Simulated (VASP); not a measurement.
# LiCaSc: energy above the lowest point against volume scale, fitted and tested on a withheld row

System: LiCaSc, 1 Li, 1 Ca and 1 Sc in the cell, space group P-6m2. From the study “A VASP study of LiCaSc (rev-vdW-DF2): structure first, properties next”.

Method: rev-vdW-DF2; plane waves and PAW (Li_sv, Ca_sv, Sc_sv); invented cell (VASP 6.6.1). Settings shared by all rows: PAW datasets (Li_sv, Ca_sv, Sc_sv), PAW release PBE 64, 5×5×7 k-mesh, ENCUT 650 eV, ISMEAR 1, SIGMA 0.2 eV. The k-sampling is coarse for a metal, so the Fermi level, pressures and the shape of the cell carry errors. All values are for a static lattice at zero temperature.

Computed values, one withheld:

| volume scale | energy above the lowest point (meV/atom) |
| --- | --- |
| 0.94 | 8.04 |
| 0.96 | ? |
| 0.98 | 0.83 |
| 1 | 0.00 |
| 1.02 | 0.82 |
| 1.04 | 3.14 |
| 1.06 | 6.84 |

**Question.** Fit the rows given and predict the energy above the lowest point at volume scale = 0.96.

**Law.** Energy against volume follows the Birch–Murnaghan form, which is a polynomial in the Eulerian strain: third order, a cubic in t = (V/1)^(−2/3) − 1. In symbols, E = c0 + c1 t + c2 t² + c3 t³, with energy above the lowest point in meV/atom.

**Fit.** Least squares on 6 rows gives c0 = 0.0018629, c1 = -1.4253, c2 = 4622.33 and c3 = -1331.42.

| volume scale | t | computed | fit | computed − fit |
| --- | --- | --- | --- | --- |
| 0.94 | 0.042113 | 8.04 | 8.040 | 0.000 |
| 0.98 | 0.01356 | 0.83 | 0.829 | 0.001 |
| 1 | 0 | 0.00 | 0.002 | -0.002 |
| 1.02 | -0.013115 | 0.82 | 0.819 | 0.001 |
| 1.04 | -0.025808 | 3.14 | 3.140 | 0.000 |
| 1.06 | -0.038101 | 6.84 | 6.840 | 0.000 |

The slope vanishes at t = 1.54e-4, so the minimum lies at V = 1 × (1 + t)^(−3/2) = 0.9998.

Shape and fractional positions are held, so this modulus can lie above that of a cell free to relax.

**Prediction.** At volume scale = 0.96, t = 0.027588, so the law predicts 3.453 meV/atom. The computed value is 3.45 meV/atom, within one unit of its last digit of the prediction. The row lies between fitted rows, so this is an interpolation. The miss is of the size of the rounding of the printed values.

Measured cost of this study's runs, whether or not they are used above (VASP, SCF, rev-vdW-DF2, LiCaSc, 3 atoms, k-mesh 5×5×7, cutoff 650 eV): 6 runs, 73 s to 1.7 min each, on 1 MPI rank of Intel Xeon 6975P-C (Granite Rapids), shared host.

[Hosts, paths, dates, database ids (printed as entryN), source tags and the programs' standing remarks are cut or masked in the printed files.]

[A measured line is paired with the nearest computed mode of its activity, which favours agreement.]

[In band tables of VASP the shares of atoms and orbitals are scaled to a sum of 1 inside the atoms' spheres.]
